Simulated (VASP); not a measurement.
# ScIr3 (Pm-3m) in VASP: further runs

The runs below take ScIr3 through single point, relaxation of cell and atoms, with PBEsol.

Everything below comes from runs of VASP 6.6.1. Logs are shortened: lines on timing, memory, paths and dates and some standing lists are left out, and cuts for length are marked.

### 1 The cell of the first run

The structure is cubic, space group Pm-3m (No. 221). Conventional cell: a = 3.815 Å, b = 3.815 Å, c = 3.815 Å, α = 90.00°, β = 90.00°, γ = 90.00°. Sc (site symmetry m-3m) has 12 Ir at 2.70 Å within 3.6 Å. Ir (site symmetry 4/mmm) has 4 Sc at 2.70 Å and 8 Ir at 2.70 Å within 3.6 Å.

### 2 Single point, PBEsol

The input, INCAR:

```
SYSTEM = ScIr3
PREC = Accurate
ENCUT = 520
EDIFF = 1E-6
ISMEAR = 1
SIGMA = 0.15
LREAL = .False.
LASPH = .True.
NELM = 60
ALGO = Normal
ISIF = 2
LWAVE = .False.
LCHARG = .False.
GGA = PS
NBANDS = 27
```

The input, KPOINTS:

```
Automatic mesh
0
Gamma
  7 7 7
  0 0 0
```

The input, POSCAR:

```
ScIr3
1.0
    3.8151586617      0.0000000000      0.0000000000
    0.0000000000      3.8151586617      0.0000000000
    0.0000000000      0.0000000000      3.8151586617
Sc Ir
1 3
Direct
    0.0000000000      0.0000000000      0.0000000000
    0.0000000000      0.5000000000      0.5000000000
    0.5000000000      0.5000000000      0.0000000000
    0.5000000000      0.0000000000      0.5000000000
```

Potentials or basis: VASP PAW PBE potentials, release 64 (Sc_sv, Ir).

Run with:

```sh
> cat potpaw_PBE.64/Sc_sv/POTCAR potpaw_PBE.64/Ir/POTCAR > POTCAR
> mpirun -np 1 vasp_std > vasp.out
```

OUTCAR:

```text
SYSTEM = ScIr3
   PREC = Accurate
   ENCUT = 520
   EDIFF = 1E-6
   ISMEAR = 1
   LREAL = .False.
   LASPH = .True.
   NELM = 60
   ISIF = 2
   GGA = PS

 ion  position               nearest neighbor table
   1  0.000  0.000  0.000-   2 2.70   3 2.70   4 2.70   2 2.70   4 2.70   2 2.70   3 2.70   2 2.70
                             3 2.70   4 2.70   4 2.70   3 2.70
   2  0.000  0.500  0.500-   1 2.70   3 2.70   4 2.70   1 2.70   3 2.70   1 2.70   4 2.70   1 2.70
                             3 2.70   4 2.70   3 2.70   4 2.70
   3  0.500  0.500  0.000-   1 2.70   2 2.70   4 2.70   2 2.70   4 2.70   1 2.70   4 2.70   4 2.70
                             1 2.70   2 2.70   2 2.70   1 2.70
   4  0.500  0.000  0.500-   1 2.70   2 2.70   3 2.70   1 2.70   3 2.70   2 2.70   3 2.70   3 2.70
                             1 2.70   2 2.70   1 2.70   2 2.70

  LATTYP: Found a simple cubic cell.
 ALAT       =     3.8151586617

  Lattice vectors:

 A1 = (   3.8151586617,   0.0000000000,   0.0000000000)
 A2 = (   0.0000000000,   3.8151586617,   0.0000000000)
 A3 = (   0.0000000000,   0.0000000000,   3.8151586617)

Analysis of symmetry for initial positions (statically):
=====================================================================
 Subroutine PRICEL returns:
 Original cell was already a primitive cell.

 Routine SETGRP: Setting up the symmetry group for a
 simple cubic supercell.

 Subroutine GETGRP returns: Found 48 space group operations
 (whereof 48 operations were pure point group operations)
 out of a pool of 48 trial point group operations.

The static configuration has the point symmetry O_h .

Analysis of symmetry for dynamics (positions and initial velocities):
=====================================================================
 Subroutine PRICEL returns:
 Original cell was already a primitive cell.

 Routine SETGRP: Setting up the symmetry group for a
 simple cubic supercell.

 Subroutine GETGRP returns: Found 48 space group operations
 (whereof 48 operations were pure point group operations)
 out of a pool of 48 trial point group operations.

The dynamic configuration has the point symmetry O_h .

 Subroutine INISYM returns: Found 48 space group operations
 (whereof 48 operations are pure point group operations),
 and found     1 'primitive' translations

----------------------------------------------------------------------------------------

                                     Primitive cell

  volume of cell :      55.5313

  direct lattice vectors                    reciprocal lattice vectors
     3.815158662  0.000000000  0.000000000     0.262112297  0.000000000  0.000000000
     0.000000000  3.815158662  0.000000000     0.000000000  0.262112297  0.000000000
     0.000000000  0.000000000  3.815158662     0.000000000  0.000000000  0.262112297

  length of vectors
     3.815158662  3.815158662  3.815158662     0.262112297  0.262112297  0.262112297

  position of ions in fractional coordinates (direct lattice)
     0.000000000  0.000000000  0.000000000
     0.000000000  0.500000000  0.500000000
     0.500000000  0.500000000  0.000000000
     0.500000000  0.000000000  0.500000000

  ion indices of the primitive-cell ions
   primitive index   ion index
                 1           1
                 2           2
                 3           3
                 4           4

----------------------------------------------------------------------------------------

 KPOINTS: Automatic mesh

Automatic generation of k-mesh.
 Grid dimensions read from file:
 generate k-points for:    7    7    7

 Generating k-lattice:

  Cartesian coordinates                     Fractional coordinates (reciprocal lattice)
     0.037444614  0.000000000  0.000000000     0.142857143  0.000000000  0.000000000
     0.000000000  0.037444614  0.000000000     0.000000000  0.142857143  0.000000000
     0.000000000  0.000000000  0.037444614     0.000000000  0.000000000  0.142857143

  Length of vectors
     0.037444614  0.037444614  0.037444614

  Shift w.r.t. Gamma in fractional coordinates (k-lattice)
     0.000000000  0.000000000  0.000000000

 Subroutine IBZKPT returns following result:
 ===========================================

 Found     20 irreducible k-points:

 Following reciprocal coordinates:
            Coordinates               Weight
  0.000000  0.000000  0.000000      1.000000
  0.142857  0.000000  0.000000      6.000000
  0.285714  0.000000  0.000000      6.000000
  0.428571  0.000000  0.000000      6.000000
  0.142857  0.142857  0.000000     12.000000
  0.285714  0.142857  0.000000     24.000000
[... 12 lines left out ...]
  0.428571  0.428571  0.285714     24.000000
  0.428571  0.428571  0.428571      8.000000
   k-points           NKPTS =     20   k-points in BZ     NKDIM =     20   number of bands    NBANDS=     27
   number of dos      NEDOS =    301   number of ions     NIONS =      4
   total plane-waves  NPLWV =  21952
   dimension x,y,z NGX =    28 NGY =   28 NGZ =   28
   dimension x,y,z NGXF=    56 NGYF=   56 NGZF=   56
   ions per type =               1   3
   NGX,Y,Z   is equivalent  to a cutoff of  12.20, 12.20, 12.20 a.u.
   NGXF,Y,Z  is equivalent  to a cutoff of  24.40, 24.40, 24.40 a.u.
 SYSTEM =  ScIr3
   PREC   = accura    normal or accurate (medium, high low for compatibility)
   ISTART =      0    job   : 0-new  1-cont  2-samecut
   ICHARG =      2    charge: 1-file 2-atom 10-const
   ISPIN  =      1    spin polarized calculation?
   LNONCOLLINEAR =      F non collinear calculations
   LSORBIT =      F    spin-orbit coupling
   LASPH  =      T    aspherical Exc in radial PAW
   ENCUT  =  520.0 eV  38.22 Ry    6.18 a.u.   7.09  7.09  7.09*2*pi/ulx,y,z
   NELM   =     60;   NELMIN=  2; NELMDL= -5     # of ELM steps
   EDIFF  = 0.1E-05   stopping-criterion for ELM
   LREAL  =      F    real-space projection
   EDIFFG = 0.1E-04   stopping-criterion for IOM
   NSW    =      0    number of steps for IOM
   IBRION =     -1    ionic relax: 0-MD 1-quasi-New 2-CG
   NFREE  =      0    steps in history (QN), initial steepest desc. (CG)
   ISIF   =      2    stress and relaxation
   ISYM   =      2    0-nonsym 1-usesym 2-fastsym
   POTIM  = 0.5000    time-step for ionic-motion
   TEBEG  =    0.0;   TEEND  =   0.0 temperature during run
   PSTRESS=    0.0 pullay stress
   NELECT =      38.0000    total number of electrons
   NUPDOWN=      -1.0000    fix difference up-down
   EMIN   =  10.00;   EMAX   =-10.00  energy-range for DOS
   EFERMI =   0.00;   METHOD = LEGACY
   ISMEAR =     1;   SIGMA  =   0.15  broadening in eV -4-tet -1-fermi 0-gaus
   EFERMI_NEDOS =   21; number of points for ismear=-14 and -15
   IALGO  =     38    algorithm
   IMIX   =      4    mixing-type and parameters
     AMIX     =   0.40;   BMIX     =  1.00
     AMIX_MAG =   1.60;   BMIX_MAG =  1.00
  volume/ion in A,a.u.               =      13.88        93.69
  Fermi-wavevector in a.u.,A,eV,Ry     =   1.442636  2.726187 28.316426  2.081199
  Thomas-Fermi vector in A             =   2.561134
   LORBIT       =      0    0 simple, 1 ext, 2 COOP (PROOUT), +10 PAW based schemes
   GGA     = PS    functional components
   LHFCALC =     F    Hartree Fock is set to
   AEXX    =    0.0000 exact exchange contribution
   IVDW    =     0    specifies the selected vdW correction
   LEPSILON=     F    determine dielectric tensor
   LRPA    =     F    only Hartree local field effects (RPA)
 non-spin polarized calculation
 Methfessel and Paxton  Order N= 1 SIGMA  =   0.15
  energy-cutoff  :      520.00
  volume of cell :       55.53
 maximum number of plane-waves:      1506
   NGX = 15   NGY = 15   NGZ = 15

 number of electron      37.9999987 magnetization

 Free energy of the ion-electron system (eV)
  ---------------------------------------------------
  ext. energy  EPLUGINS =         0.00000000
  ---------------------------------------------------
  free energy    TOTEN  =       -38.22169484 eV

  energy without entropy =      -38.21788590  energy(sigma->0) =      -38.22042519

 E-fermi :   9.1682     XC(G=0): -13.8113

 val. band max:        9.1549810028   @ k =   0.4286   0.4286   0.4286
 cond. band min:       9.1885848580   @ k =   0.4286   0.2857   0.1429
 fundamental gap:      0.0336038552
 Fermi energy:         9.1681774679

 k-point     1 :       0.0000    0.0000    0.0000
  band No.  band energies     occupation
      1     -38.5337      2.00000
      2     -17.3828      2.00000
      3     -17.3828      2.00000
      4     -17.3828      2.00000
      5      -0.5267      2.00000
      6       2.3193      2.00000
[... 19 lines left out ...]
     26      15.1538      0.00000
     27      15.1538      0.00000

 k-point     2 :       0.1429    0.0000    0.0000
  band No.  band energies     occupation
      1     -38.5320      2.00000
      2     -17.4050      2.00000
      3     -17.3871      2.00000
      4     -17.3871      2.00000
      5      -0.2231      2.00000
      6       2.5281      2.00000
[... 19 lines left out ...]
     26      15.1411      0.00000
     27      15.6002      0.00000

 k-point     3 :       0.2857    0.0000    0.0000
  band No.  band energies     occupation
      1     -38.5281      2.00000
      2     -17.4545      2.00000
      3     -17.3969      2.00000
      4     -17.3969      2.00000
      5       0.6128      2.00000
      6       3.0568      2.00000
[... 19 lines left out ...]
     26      15.0986      0.00000
     27      17.2503      0.00000

 k-point     4 :       0.4286    0.0000    0.0000
  band No.  band energies     occupation
      1     -38.5249      2.00000
      2     -17.4937      2.00000
      3     -17.4046      2.00000
      4     -17.4046      2.00000
      5       1.6164      2.00000
      6       3.4106      2.00000
[... 19 lines left out ...]
     26      15.0743      0.00000
     27      18.4007      0.00000
[... 396 lines left out ...]
      4     -17.4193      2.00000
      5       2.2832      2.00000
      6       3.0986      2.00000
[... 19 lines left out ...]
     26      14.2624      0.00000
     27      15.5814      0.00000

 k-point    19 :       0.4286    0.4286    0.2857
  band No.  band energies     occupation
      1     -38.5232      2.00000
      2     -17.4470      2.00000
      3     -17.4383      2.00000
      4     -17.4239      2.00000
      5       2.4053      2.00000
      6       2.7821      2.00000
[... 19 lines left out ...]
     26      14.0792      0.00000
     27      14.9030      0.00000

 k-point    20 :       0.4286    0.4286    0.4286
  band No.  band energies     occupation
      1     -38.5240      2.00000
      2     -17.4344      2.00000
      3     -17.4266      2.00000
      4     -17.4266      2.00000
      5       2.2205      2.00000
      6       2.4193      2.00000
[... 19 lines left out ...]
     26      13.9266      0.00000
     27      14.5483      0.00000

------------------------ aborting loop because EDIFF is reached ----------------------------------------

  FORCE on cell =-STRESS in cart. coord.  units (eV):
  Direction    XX          YY          ZZ          XY          YZ          ZX
  --------------------------------------------------------------------------------------
  -------------------------------------------------------------------------------------
  Total        7.3278144      7.3278144      7.3278144      0.0000000     -0.0000000     -0.0000000
  in kB      211.4205662    211.4205662    211.4205662      0.0000000     -0.0000000     -0.0000000
  external PRESSURE =     211.4205662 kB  Pullay stress =       0.0000000 kB

 VOLUME and BASIS-vectors are now :
 -----------------------------------------------------------------------------
  energy-cutoff  :      520.00
  volume of cell :       55.53
      direct lattice vectors                 reciprocal lattice vectors
     3.815158662  0.000000000  0.000000000     0.262112297  0.000000000  0.000000000
     0.000000000  3.815158662  0.000000000     0.000000000  0.262112297  0.000000000
     0.000000000  0.000000000  3.815158662     0.000000000  0.000000000  0.262112297

 POSITION                                       TOTAL-FORCE (eV/Angst)
 -----------------------------------------------------------------------------------
      0.00000      0.00000      0.00000         0.000000      0.000000      0.000000
      0.00000      1.90758      1.90758         0.000000      0.000000      0.000000
      1.90758      1.90758      0.00000         0.000000      0.000000      0.000000
      1.90758      0.00000      1.90758         0.000000      0.000000      0.000000
 -----------------------------------------------------------------------------------
    total drift:                                0.000000      0.000000      0.000000

  FREE ENERGIE OF THE ION-ELECTRON SYSTEM (eV)
  ---------------------------------------------------
  free  energy   TOTEN  =       -38.2216948424 eV

  energy  without entropy=      -38.2178858993  energy(sigma->0) =      -38.22042519
```

Wall time 28 s (1 thread of Intel Xeon Platinum 8259CL at 2.50GHz (Skylake/Cascade Lake), shared host); peak memory 0.17 GiB.

What came out:

```
Free energy            : -38.2217 eV
Pressure               : 21.1 GPa
Band gap on the k mesh : zero (band 19 reaches 11.50 eV, above the bottom of band 20 at 8.76 eV)
```

Levels at points of the mesh, in eV from the Fermi level:
```tsv
k point	band 15	band 16	band 17	band 18	band 19	band 20	band 21	band 22	band 23	band 24
(0.00, 0.00, 0.00)	0.21	0.21	1.75	2.33	2.33	2.33	3.21	3.21	3.21	4.86
```

Caveat: the PAW data sets were made with another functional, which shifts forces and pressure a little; spin-orbit coupling is left out, which moves the levels of the heavy elements.

(Part 1 of 2 ends here.)
